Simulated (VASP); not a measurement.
# K2ZrO3 (P-4m2) in VASP: single point with PBE

Aim: the single point of K2ZrO3 with PBE.

Program: VASP 6.6.1. These are calculated values, not measurements. Logs are shortened: lines on timing, memory, paths and dates and some standing lists are left out, and cuts for length are marked.

## (1) The cell of the first run

Symmetry: P-4m2, No. 115, tetragonal system. The conventional cell has a = 3.192 Å, b = 3.192 Å, c = 11.134 Å, α = 90.00°, β = 90.00°, γ = 90.00°. K (site symmetry 2mm) has 6 O at 2.62 to 3.43 Å and 4 K at 3.19 Å and 2 Zr at 3.43 Å within 3.5 Å. Within 3.0 Å of Zr (site symmetry -4m2) lie 8 O at 2.26 to 2.34 Å. O (site symmetry -4m2) has 4 Zr at 2.26 Å and 4 O at 2.34 Å within 3.0 Å. O (site symmetry 2mm) has 2 Zr at 2.34 Å and 6 O at 2.34 to 3.19 Å and 4 K at 2.62 Å within 3.2 Å.

The cell was generated, and may not be a known phase.

## (2) Single point, PBE, collinear spin

File INCAR:

```
PREC = Accurate
ENCUT = 600
EDIFF = 1E-6
ISMEAR = 0
SIGMA = 0.1
LREAL = F
LASPH = T
NELM = 200
ALGO = Normal
ISIF = 2
LWAVE = F
LCHARG = T
ISPIN = 2
MAGMOM = 0 0 1 0 0 0
LORBIT = 11
LMAXMIX = 4
GGA = PE
LELF = T
LVHAR = T
NBANDS = 37
GGA_COMPAT = F
```

File KPOINTS:

```
Automatic mesh
0
Gamma
  6 6 2
```

File POSCAR:

```
K2ZrO3
1.0
    3.1923409053      0.0000000000      0.0000000000
    0.0000000000      3.1923409053      0.0000000000
    0.0000000000      0.0000000000     11.1337955064
K Zr O
2 1 3
Direct
    0.0000000000      0.5000000000      0.7271101490
    0.5000000000      0.0000000000      0.2728898510
    0.0000000000      0.0000000000      0.0000000000
    0.5000000000      0.5000000000      0.0000000000
    0.0000000000      0.5000000000      0.1531861928
    0.5000000000      0.0000000000      0.8468138072
```

Potentials or basis: VASP PAW PBE potentials, release 64 (K_sv, Zr_sv, O).

On the command line:

```sh
$ cat potpaw_PBE.64/K_sv/POTCAR potpaw_PBE.64/Zr_sv/POTCAR potpaw_PBE.64/O/POTCAR > POTCAR
$ mpirun -np 1 vasp_std > vasp.out
```

OUTCAR:

```text
PREC = Accurate
   ENCUT = 600
   EDIFF = 1E-6
   ISMEAR = 0
   LREAL = F
   LASPH = T
   NELM = 200
   ISIF = 2
   ISPIN = 2
   LORBIT = 11
   GGA = PE

 ion  position               nearest neighbor table
   1  0.000  0.500  0.727-   6 2.62   6 2.62   6 2.62   6 2.62   3 3.43   3 3.43
   2  0.500  0.000  0.273-   5 2.62   5 2.62   5 2.62   5 2.62   3 3.43   3 3.43
   3  0.000  0.000  0.000-   4 2.26   4 2.26   4 2.26   4 2.26   5 2.34   6 2.34   6 2.34   5 2.34
                             2 3.43   1 3.43   2 3.43   1 3.43
   4  0.500  0.500  0.000-   3 2.26   3 2.26   3 2.26   3 2.26
   5  0.000  0.500  0.153-   3 2.34   3 2.34   2 2.62   2 2.62   2 2.62   2 2.62
   6  0.500  0.000  0.847-   3 2.34   3 2.34   1 2.62   1 2.62   1 2.62   1 2.62

  LATTYP: Found a simple tetragonal cell.
 ALAT       =     3.1923409053
 C/A-ratio  =     3.4876586921

  Lattice vectors:

 A1 = (   3.1923409053,   0.0000000000,   0.0000000000)
 A2 = (   0.0000000000,   3.1923409053,   0.0000000000)
 A3 = (   0.0000000000,   0.0000000000,  11.1337955064)

Analysis of symmetry for initial positions (statically):
=====================================================================
 Subroutine PRICEL returns:
 Original cell was already a primitive cell.

 Routine SETGRP: Setting up the symmetry group for a
 simple tetragonal supercell.

 Subroutine GETGRP returns: Found  8 space group operations
 (whereof  8 operations were pure point group operations)
 out of a pool of 16 trial point group operations.

The static configuration has the point symmetry D_2d.

Analysis of symmetry for dynamics (positions and initial velocities):
=====================================================================
 Subroutine PRICEL returns:
 Original cell was already a primitive cell.

 Routine SETGRP: Setting up the symmetry group for a
 simple tetragonal supercell.

 Subroutine GETGRP returns: Found  8 space group operations
 (whereof  8 operations were pure point group operations)
 out of a pool of 16 trial point group operations.

The dynamic configuration has the point symmetry D_2d.

Analysis of structural, dynamic, and magnetic symmetry:
=====================================================================
 Subroutine PRICEL returns:
 Original cell was already a primitive cell.

 Routine SETGRP: Setting up the symmetry group for a
 simple tetragonal supercell.

 Subroutine GETGRP returns: Found  8 space group operations
 (whereof  8 operations were pure point group operations)
 out of a pool of 16 trial point group operations.

[... 141 lines left out ...]

 number of electron      47.9999993 magnetization       0.0168784

 number of electron      47.9999993 magnetization      -0.0694221

 Free energy of the ion-electron system (eV)
  ---------------------------------------------------
  ext. energy  EPLUGINS =         0.00000000
  ---------------------------------------------------
  free energy    TOTEN  =       -35.87397374 eV

  energy without entropy =      -35.85651247  energy(sigma->0) =      -35.86524310

 E-fermi :   3.0113     XC(G=0):  -8.8370

 val. band max:        3.0002680201   @ k =   0.1667   0.1667   0.5000
 cond. band min:       3.0184537512   @ k =   0.3333   0.3333   0.5000
 fundamental gap:      0.0181857311
 Fermi energy:         3.0113002497

 spin component 1

 k-point     1 :       0.0000    0.0000    0.0000
  band No.  band energies     occupation
      1     -46.2765      1.00000
      2     -27.4198      1.00000
      3     -27.4177      1.00000
      4     -24.3030      1.00000
      5     -24.0306      1.00000
      6     -24.0306      1.00000
[... 769 lines left out ...]
     35       9.5829      0.00000
     36       9.8605      0.00000
 Fermi energy:         3.0113002497

 spin component 2

 k-point     1 :       0.0000    0.0000    0.0000
  band No.  band energies     occupation
      1     -46.2767      1.00000
      2     -27.4226      1.00000
      3     -27.4205      1.00000
      4     -24.3034      1.00000
      5     -24.0308      1.00000
      6     -24.0308      1.00000
[... 769 lines left out ...]
     35       9.5872      0.00000
     36       9.7958      0.00000
 [bands above 36 left out]

------------------------ aborting loop because EDIFF is reached ----------------------------------------

  FORCE on cell =-STRESS in cart. coord.  units (eV):
  Direction    XX          YY          ZZ          XY          YZ          ZX
  --------------------------------------------------------------------------------------
  -------------------------------------------------------------------------------------
  Total        0.0820826      0.0820826      0.1952017      0.0000000      0.0000000      0.0000000
  in kB        1.1590445      1.1590445      2.7563371      0.0000000      0.0000000      0.0000000
  external PRESSURE =       1.6914754 kB  Pullay stress =       0.0000000 kB

 VOLUME and BASIS-vectors are now :
 -----------------------------------------------------------------------------
  energy-cutoff  :      600.00
  volume of cell :      113.46
      direct lattice vectors                 reciprocal lattice vectors
     3.192340905  0.000000000  0.000000000     0.313249753  0.000000000  0.000000000
     0.000000000  3.192340905  0.000000000     0.000000000  0.313249753  0.000000000
     0.000000000  0.000000000 11.133795506     0.000000000  0.000000000  0.089816631

 POSITION                                       TOTAL-FORCE (eV/Angst)
 -----------------------------------------------------------------------------------
      0.00000      1.59617      8.09550        -0.000000     -0.000000     -0.041298
      1.59617      0.00000      3.03830         0.000000     -0.000000      0.041298
      0.00000      0.00000      0.00000        -0.000000     -0.000000      0.000000
      1.59617      1.59617      0.00000        -0.000000      0.000000      0.000000
      0.00000      1.59617      1.70554        -0.000000     -0.000000     -0.017629
      1.59617      0.00000      9.42825        -0.000000     -0.000000      0.017629
 -----------------------------------------------------------------------------------
    total drift:                                0.000000      0.000000     -0.000000

  FREE ENERGIE OF THE ION-ELECTRON SYSTEM (eV)
  ---------------------------------------------------
  free  energy   TOTEN  =       -35.8739737421 eV

  energy  without entropy=      -35.8565124674  energy(sigma->0) =      -35.86524310

 total charge

# of ion       s       p       d       tot
------------------------------------------
    1        1.972   5.582   0.065   7.618
    2        1.972   5.582   0.065   7.618
    3        2.150   6.015   1.378   9.543
    4        1.578   3.415   0.000   4.993
    5        1.562   3.390   0.000   4.952
    6        1.562   3.390   0.000   4.952
--------------------------------------------------
tot         10.795  27.373   1.507  39.676

 magnetization (x)

# of ion       s       p       d       tot
------------------------------------------
    1       -0.000  -0.001  -0.000  -0.002
    2       -0.000  -0.001  -0.000  -0.002
    3       -0.000  -0.000  -0.000  -0.000
    4        0.000   0.001   0.000   0.001
    5       -0.000  -0.001   0.000  -0.001
    6       -0.000  -0.001   0.000  -0.001
--------------------------------------------------
tot         -0.001  -0.004  -0.001  -0.006
```

Run time: 6.3 min. Hardware: 1 thread of Oxide Virtual Turin-like, shared host; peak memory 0.36 GiB.

What came out:

```yaml
Free_energy: -35.8740 eV
Pressure: 0.2 GPa
Largest_force: 0.041 eV/Å
Net_moment: -0.07 μB per cell
Valence_electrons_inside_the_program's_atomic_spheres: K 7.62; Zr 9.54; O 4.99, 4.95 (each value once)
```

Forces in eV/Å, atoms in the order of the input:
```
K    0.000  0.000 -0.041
K    0.000  0.000  0.041
Zr   0.000  0.000  0.000
O    0.000  0.000  0.000
O    0.000  0.000 -0.018
O    0.000  0.000  0.018
```

Stress tensor (GPa, compression positive):
```
0.12 0.00 0.00
0.00 0.12 0.00
0.00 0.00 0.28
```
